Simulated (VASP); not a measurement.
# MoPdRu2 in VASP: a series of runs, part 2 of 3

VASP 6.6.1.

**5. Single point, PBEsol (15.41 Å³/atom)**

This run uses another cell than the first one, of 15.41 Å³/atom.

INCAR reads:

```
ALGO = Normal ; EDIFF = 1E-6
ENCUT = 520 ; GGA = PS
ISIF = 2 ; ISMEAR = -1
LASPH = True ; LCHARG = True
LELF = True ; LREAL = False
LVHAR = True ; LWAVE = False
NBANDS = 34 ; NELM = 60
PREC = Accurate ; SIGMA = 0.05
```

KPOINTS reads:

```
k-points
0
Gamma
  11 11 3
```

POSCAR reads:

```
MoPdRu2
1.0
    2.8099313525      0.0000000000      0.0000000000
   -1.4049656762      2.4334719341      0.0000000000
    0.0000000000      0.0000000000      9.0117084228
Pd Ru Mo
1 2 1
Direct
    0.0000000000      0.0000000000      0.5000000000
    0.6666666667      0.3333333333      0.7578490000
    0.6666666667      0.3333333333      0.2421510000
    0.0000000000      0.0000000000      0.0000000000
```

Potentials or basis: VASP PAW PBE potentials, release 64 (Pd, Ru_pv, Mo_sv).

On the command line:

```bash
> cat potpaw_PBE.64/Pd/POTCAR potpaw_PBE.64/Ru_pv/POTCAR potpaw_PBE.64/Mo_sv/POTCAR > POTCAR
> mpirun -np 1 vasp_std > vasp.out
```

OUTCAR:

```text
EDIFF = 1E-6
   ENCUT = 520
   GGA = PS
   ISIF = 2
   ISMEAR = -1
   LASPH = True
   LREAL = False
   NELM = 60
   PREC = Accurate

 ion  position               nearest neighbor table
   1  0.000  0.000  0.500-   2 2.83   3 2.83   2 2.83   3 2.83   2 2.83   3 2.83
   2  0.667  0.333  0.758-   4 2.72   4 2.72   4 2.72   1 2.83   1 2.83   1 2.83
   3  0.667  0.333  0.242-   4 2.72   4 2.72   4 2.72   1 2.83   1 2.83   1 2.83
   4  0.000  0.000  0.000-   2 2.72   3 2.72   2 2.72   3 2.72   2 2.72   3 2.72

  LATTYP: Found a hexagonal cell.
 ALAT       =     2.8099313525
 C/A-ratio  =     3.2070920219

  Lattice vectors:

 A1 = (   2.8099313525,   0.0000000000,   0.0000000000)
 A2 = (  -1.4049656762,   2.4334719341,   0.0000000000)
 A3 = (   0.0000000000,   0.0000000000,   9.0117084228)

Analysis of symmetry for initial positions (statically):
=====================================================================
 Subroutine PRICEL returns:
 Original cell was already a primitive cell.

 Routine SETGRP: Setting up the symmetry group for a
 hexagonal supercell.

 Subroutine GETGRP returns: Found 12 space group operations
 (whereof 12 operations were pure point group operations)
 out of a pool of 24 trial point group operations.

The static configuration has the point symmetry D_3h.

Analysis of symmetry for dynamics (positions and initial velocities):
=====================================================================
 Subroutine PRICEL returns:
 Original cell was already a primitive cell.

 Routine SETGRP: Setting up the symmetry group for a
 hexagonal supercell.

 Subroutine GETGRP returns: Found 12 space group operations
 (whereof 12 operations were pure point group operations)
 out of a pool of 24 trial point group operations.

The dynamic configuration has the point symmetry D_3h.

 Subroutine INISYM returns: Found 12 space group operations
 (whereof 12 operations are pure point group operations),
[... 117 lines left out ...]
   IALGO  =     38    algorithm
   IMIX   =      4    mixing-type and parameters
     AMIX     =   0.40;   BMIX     =  1.00
     AMIX_MAG =   1.60;   BMIX_MAG =  1.00
  volume/ion in A,a.u.               =      15.41       103.96
  Fermi-wavevector in a.u.,A,eV,Ry     =   1.547033  2.923468 32.562970  2.393311
  Thomas-Fermi vector in A             =   2.652184
   LORBIT       =      0    0 simple, 1 ext, 2 COOP (PROOUT), +10 PAW based schemes
   GGA     = PS    functional components
   LHFCALC =     F    Hartree Fock is set to
   AEXX    =    0.0000 exact exchange contribution
   IVDW    =     0    specifies the selected vdW correction
   LEPSILON=     F    determine dielectric tensor
   LRPA    =     F    only Hartree local field effects (RPA)
 non-spin polarized calculation
  energy-cutoff  :      520.00
  volume of cell :       61.62
 maximum number of plane-waves:      1673
 NGX is ok and might be reduce to    24
   NGX = 11   NGY = 11   NGZ = 33

 number of electron      52.0000000 magnetization

 Free energy of the ion-electron system (eV)
  ---------------------------------------------------
  ext. energy  EPLUGINS =         0.00000000
  ---------------------------------------------------
  free energy    TOTEN  =       -37.41710113 eV

  energy without entropy =      -37.36527058  energy(sigma->0) =      -37.39118585

 E-fermi :  10.5141     XC(G=0): -13.4210

 val. band max:       10.5131047216   @ k =   0.2727   0.0000   0.3333
 cond. band min:      10.5224839049   @ k =   0.3636   0.0000   0.3333
 fundamental gap:      0.0093791833
 Fermi energy:        10.5141373102

 k-point     1 :       0.0000    0.0000    0.0000
  band No.  band energies     occupation
      1     -50.1180      2.00000
      2     -31.8585      2.00000
      3     -31.8399      2.00000
      4     -31.6361      2.00000
      5     -31.6361      2.00000
      6     -31.6357      2.00000
[... 877 lines left out ...]
     33      13.8719      0.00000
     34      15.9391      0.00000

 [... further k-points ...]

------------------------ aborting loop because EDIFF is reached ----------------------------------------

  FORCE on cell =-STRESS in cart. coord.  units (eV):
  Direction    XX          YY          ZZ          XY          YZ          ZX
  --------------------------------------------------------------------------------------
  -------------------------------------------------------------------------------------
  Total       -7.1438489     -7.1438489     -7.9991699     -0.0000000      0.0000000      0.0000000
  in kB     -185.7435139   -185.7435139   -207.9822737     -0.0000000      0.0000000      0.0000000
  external PRESSURE =    -193.1564338 kB  Pullay stress =       0.0000000 kB

 VOLUME and BASIS-vectors are now :
 -----------------------------------------------------------------------------
  energy-cutoff  :      520.00
  volume of cell :       61.62
      direct lattice vectors                 reciprocal lattice vectors
     2.809931353  0.000000000  0.000000000     0.355880580  0.205467749  0.000000000
    -1.404965676  2.433471934  0.000000000     0.000000000  0.410935498  0.000000000
     0.000000000  0.000000000  9.011708423     0.000000000  0.000000000  0.110966750

 POSITION                                       TOTAL-FORCE (eV/Angst)
 -----------------------------------------------------------------------------------
      0.00000      0.00000      4.50585         0.000000      0.000000      0.000000
      1.40497      0.81116      6.82951        -0.000000      0.000000      0.268333
      1.40497      0.81116      2.18219        -0.000000      0.000000     -0.268333
      0.00000      0.00000      0.00000         0.000000      0.000000      0.000000
 -----------------------------------------------------------------------------------
    total drift:                               -0.000000      0.000000      0.000000

  FREE ENERGIE OF THE ION-ELECTRON SYSTEM (eV)
  ---------------------------------------------------
  free  energy   TOTEN  =       -37.4171011306 eV

  energy  without entropy=      -37.3652705775  energy(sigma->0) =      -37.39118585
```

It took 68 s on 1 thread of Intel Xeon Platinum 8259CL at 2.50GHz (Skylake/Cascade Lake), shared host; peak memory 0.23 GiB.

What came out:

* Free energy: -37.4171 eV
* Pressure: -19.3 GPa
* Largest force: 0.268 eV/Å
* Band gap on the k mesh: zero (bands 26 and 27 overlap by 2.30 eV)

Forces on the atoms (eV/Å):
```
Pd   0.000  0.000  0.000
Ru   0.000  0.000  0.268
Ru   0.000  0.000 -0.268
Mo   0.000  0.000  0.000
```

Caveat: the cell stands under tension; the PAW data sets were made with another functional, which shifts forces and pressure a little.

[end of part 2 of 3]
